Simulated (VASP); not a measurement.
# BiClO (P4/nmm) in VASP: single point with r2SCAN

Aim: the single point of BiClO with r2SCAN.

Everything below comes from runs of VASP 6.6.1. Logs are shortened: lines on timing, memory, paths and dates and some standing lists are left out, and cuts for length are marked.

## (1) The cell of the first run

The structure is tetragonal, space group P4/nmm (No. 129). The conventional cell has a = 3.886 Å, b = 3.886 Å, c = 7.349 Å, α = 90.00°, β = 90.00°, γ = 90.00°. Within 3.1 Å of Bi (site symmetry 4mm) lie 4 O at 2.31 Å and 4 Cl at 3.05 Å. Cl (site symmetry 4mm) has 6 Bi at 3.05 to 3.84 Å and 4 O at 3.23 Å and 8 Cl at 3.51 to 3.89 Å within 4.0 Å. Within 3.1 Å of O (site symmetry -4m2) lie 4 Bi at 2.31 Å and 4 O at 2.75 Å.

## (2) Single point, r2SCAN

File POSCAR:

```
BiClO
1.0
    3.8855100000      0.0000000000      0.0000000000
    0.0000000000      3.8855100000      0.0000000000
    0.0000000000      0.0000000000      7.3489000000
Bi Cl O
2 2 2
Direct
    0.5000000000      0.0000000000      0.3294399994
    0.0000000000      0.5000000000      0.6705600006
    0.0000000000      0.5000000000      0.1485045758
    0.5000000000      0.0000000000      0.8514954242
    0.0000000000      0.0000000000      0.5000000000
    0.5000000000      0.5000000000      0.5000000000
```

File INCAR.step1:

```
ALGO     = Normal         # electronic algorithm
EDIFF    = 1E-4           # SCF threshold, eV
ENCUT    = 520            # plane-wave cutoff, eV
GGA      = PE             # functional
ISMEAR   = 0              # smearing method
LASPH    = True           # aspherical terms in the spheres
LCHARG   = False          # write CHGCAR
LREAL    = False          # projectors in reciprocal space
LWAVE    = True           # write WAVECAR
NBANDS   = 37             # bands
NELM     = 60             # most SCF steps
PREC     = Accurate       # precision mode
SIGMA    = 0.01           # smearing width, eV
```

File INCAR.step2:

```
ALGO     = Normal         # electronic algorithm
EDIFF    = 1E-7           # SCF threshold, eV
ENCUT    = 520            # plane-wave cutoff, eV
ISIF     = 2              # what is computed and relaxed
ISMEAR   = 0              # smearing method
ISTART   = 1            
LASPH    = True           # aspherical terms in the spheres
LCHARG   = False          # write CHGCAR
LMIXTAU  = True         
LREAL    = False          # projectors in reciprocal space
LWAVE    = False          # write WAVECAR
METAGGA  = R2SCAN         # meta-GGA
NBANDS   = 37             # bands
NELM     = 60             # most SCF steps
PREC     = Accurate       # precision mode
SIGMA    = 0.01           # smearing width, eV
```

File KPOINTS:

```
k-points
0
Gamma
  8 8 4
```

Potentials or basis: VASP PAW PBE potentials, release 64 (Bi_d, Cl, O).

Launch:

```sh
> cat potpaw_PBE.64/Bi_d/POTCAR potpaw_PBE.64/Cl/POTCAR potpaw_PBE.64/O/POTCAR > POTCAR
> cp INCAR.step1 INCAR
> mpirun -np 1 vasp_std > vasp.out
> cp INCAR.step2 INCAR
> mpirun -np 1 vasp_std > vasp.out
```

OUTCAR:

```text
EDIFF = 1E-7
   ENCUT = 520
   ISIF = 2
   ISMEAR = 0
   ISTART = 1
   LASPH = True
   LREAL = False
   METAGGA = R2SCAN
   NELM = 60
   PREC = Accurate

 ion  position               nearest neighbor table
   1  0.500  0.000  0.329-   5 2.31   6 2.31   6 2.31   5 2.31   3 3.05   3 3.05   3 3.05   3 3.05
                             2 3.72   2 3.72   2 3.72   2 3.72
   2  0.000  0.500  0.671-   5 2.31   6 2.31   5 2.31   6 2.31   4 3.05   4 3.05   4 3.05   4 3.05
                             1 3.72   1 3.72   1 3.72   1 3.72
   3  0.000  0.500  0.149-   1 3.05   1 3.05   1 3.05   1 3.05
   4  0.500  0.000  0.851-   2 3.05   2 3.05   2 3.05   2 3.05
   5  0.000  0.000  0.500-   1 2.31   2 2.31   2 2.31   1 2.31
   6  0.500  0.500  0.500-   1 2.31   2 2.31   1 2.31   2 2.31

  LATTYP: Found a simple tetragonal cell.
 ALAT       =     3.8855100000
 C/A-ratio  =     1.8913604649

  Lattice vectors:

 A1 = (   3.8855100000,   0.0000000000,   0.0000000000)
 A2 = (   0.0000000000,   3.8855100000,   0.0000000000)
 A3 = (   0.0000000000,   0.0000000000,   7.3489000000)

Analysis of symmetry for initial positions (statically):
=====================================================================
 Subroutine PRICEL returns:
 Original cell was already a primitive cell.

 Routine SETGRP: Setting up the symmetry group for a
 simple tetragonal supercell.

 Subroutine GETGRP returns: Found 16 space group operations
 (whereof  8 operations were pure point group operations)
 out of a pool of 16 trial point group operations.

The static configuration has the point symmetry D_2d.
 The point group associated with its full space group is D_4h.

Analysis of symmetry for dynamics (positions and initial velocities):
=====================================================================
 Subroutine PRICEL returns:
 Original cell was already a primitive cell.

 Routine SETGRP: Setting up the symmetry group for a
 simple tetragonal supercell.

 Subroutine GETGRP returns: Found 16 space group operations
 (whereof  8 operations were pure point group operations)
 out of a pool of 16 trial point group operations.

The dynamic configuration has the point symmetry D_2d.
 The point group associated with its full space group is D_4h.

[... 105 lines left out ...]
   NELM   =     60;   NELMIN=  2; NELMDL=  0     # of ELM steps
   EDIFF  = 0.1E-06   stopping-criterion for ELM
   LREAL  =      F    real-space projection
   EDIFFG = 0.1E-05   stopping-criterion for IOM
   NSW    =      0    number of steps for IOM
   IBRION =     -1    ionic relax: 0-MD 1-quasi-New 2-CG
   NFREE  =      0    steps in history (QN), initial steepest desc. (CG)
   ISIF   =      2    stress and relaxation
   ISYM   =      2    0-nonsym 1-usesym 2-fastsym
   POTIM  = 0.5000    time-step for ionic-motion
   TEBEG  =    0.0;   TEEND  =   0.0 temperature during run
   PSTRESS=    0.0 pullay stress
   NELECT =      56.0000    total number of electrons
   NUPDOWN=      -1.0000    fix difference up-down
   EMIN   =  10.00;   EMAX   =-10.00  energy-range for DOS
   EFERMI =   0.00;   METHOD = LEGACY
   ISMEAR =     0;   SIGMA  =   0.01  broadening in eV -4-tet -1-fermi 0-gaus
   EFERMI_NEDOS =   21; number of points for ismear=-14 and -15
   IALGO  =     38    algorithm
   IMIX   =      4    mixing-type and parameters
     AMIX     =   0.40;   BMIX     =  1.00
     AMIX_MAG =   1.60;   BMIX_MAG =  1.00
  volume/ion in A,a.u.               =      18.49       124.79
  Fermi-wavevector in a.u.,A,eV,Ry     =   1.303461  2.463184 23.116442  1.699011
  Thomas-Fermi vector in A             =   2.434462
   LORBIT       =      0    0 simple, 1 ext, 2 COOP (PROOUT), +10 PAW based schemes
   METAGGA = R2SCAN    functional components
   LHFCALC =     F    Hartree Fock is set to
   AEXX    =    0.0000 exact exchange contribution
   IVDW    =     0    specifies the selected vdW correction
   LEPSILON=     F    determine dielectric tensor
   LRPA    =     F    only Hartree local field effects (RPA)
 non-spin polarized calculation
 Gauss-broadening in eV      SIGMA  =   0.01
  energy-cutoff  :      520.00
  volume of cell :      110.95
 maximum number of plane-waves:      3014
 NGX is ok and might be reduce to    30
   NGX = 15   NGY = 15   NGZ = 27

 number of electron      55.9999989 magnetization

 Free energy of the ion-electron system (eV)
  ---------------------------------------------------
  ext. energy  EPLUGINS =         0.00000000
  ---------------------------------------------------
  free energy    TOTEN  =      -149.48675390 eV

  energy without entropy =     -149.48675390  energy(sigma->0) =     -149.48675390

 E-fermi :   4.5858     XC(G=0): -10.9144

 val. band max:        4.5180621134   @ k =   0.3750   0.0000   0.5000
 cond. band min:       7.5503228987   @ k =   0.0000   0.0000   0.5000
 fundamental gap:      3.0322607853
 Fermi energy:         4.5857522618

 k-point     1 :       0.0000    0.0000    0.0000
  band No.  band energies     occupation
      1     -18.1316      2.00000
      2     -17.8731      2.00000
      3     -17.8730      2.00000
      4     -17.8730      2.00000
      5     -17.8567      2.00000
      6     -17.8233      2.00000
[... 949 lines left out ...]
     36      15.1280      0.00000
     37      15.5880      0.00000

 [... further k-points ...]

------------------------ aborting loop because EDIFF is reached ----------------------------------------

  FORCE on cell =-STRESS in cart. coord.  units (eV):
  Direction    XX          YY          ZZ          XY          YZ          ZX
  --------------------------------------------------------------------------------------
  -------------------------------------------------------------------------------------
  Total        1.2523751      1.2523751      1.2520087      0.0000000      0.0000000      0.0000000
  in kB       18.0853375     18.0853375     18.0800454      0.0000000      0.0000000      0.0000000
  external PRESSURE =      18.0835735 kB  Pullay stress =       0.0000000 kB

 VOLUME and BASIS-vectors are now :
 -----------------------------------------------------------------------------
  energy-cutoff  :      520.00
  volume of cell :      110.95
      direct lattice vectors                 reciprocal lattice vectors
     3.885510000  0.000000000  0.000000000     0.257366472  0.000000000  0.000000000
     0.000000000  3.885510000  0.000000000     0.000000000  0.257366472  0.000000000
     0.000000000  0.000000000  7.348900000     0.000000000  0.000000000  0.136074787

 POSITION                                       TOTAL-FORCE (eV/Angst)
 -----------------------------------------------------------------------------------
      1.94276      0.00000      2.42102         0.000000      0.000000     -0.107919
      0.00000      1.94276      4.92788         0.000000     -0.000000      0.107919
      0.00000      1.94276      1.09135         0.000000      0.000000     -0.005559
      1.94276      0.00000      6.25755         0.000000     -0.000000      0.005559
      0.00000      0.00000      3.67445         0.000000     -0.000000      0.000000
      1.94276      1.94276      3.67445         0.000000      0.000000      0.000000
 -----------------------------------------------------------------------------------
    total drift:                                0.000000      0.000000      0.000000

  FREE ENERGIE OF THE ION-ELECTRON SYSTEM (eV)
  ---------------------------------------------------
  free  energy   TOTEN  =      -149.4867539024 eV

  energy  without entropy=     -149.4867539024  energy(sigma->0) =     -149.48675390
```

Run time: 10 min. Hardware: 1 thread of Intel Xeon Platinum 8375C at 2.90GHz (Ice Lake), shared host; peak memory 0.33 GiB.

What came out:

* Free energy: -149.4868 eV
* Pressure: 1.8 GPa
* Largest force: 0.108 eV/Å
* Band gap on the k mesh: 3.03 eV (least direct gap 3.44 eV)

Forces in eV/Å, atoms in the order of the input:
```
Bi   0.000  0.000 -0.108
Bi   0.000  0.000  0.108
Cl   0.000  0.000 -0.006
Cl   0.000  0.000  0.006
O    0.000  0.000  0.000
O    0.000  0.000  0.000
```

Caveat: the PAW data sets were made with another functional, which shifts forces and pressure a little; spin-orbit coupling is left out, which moves the levels of the heavy elements.
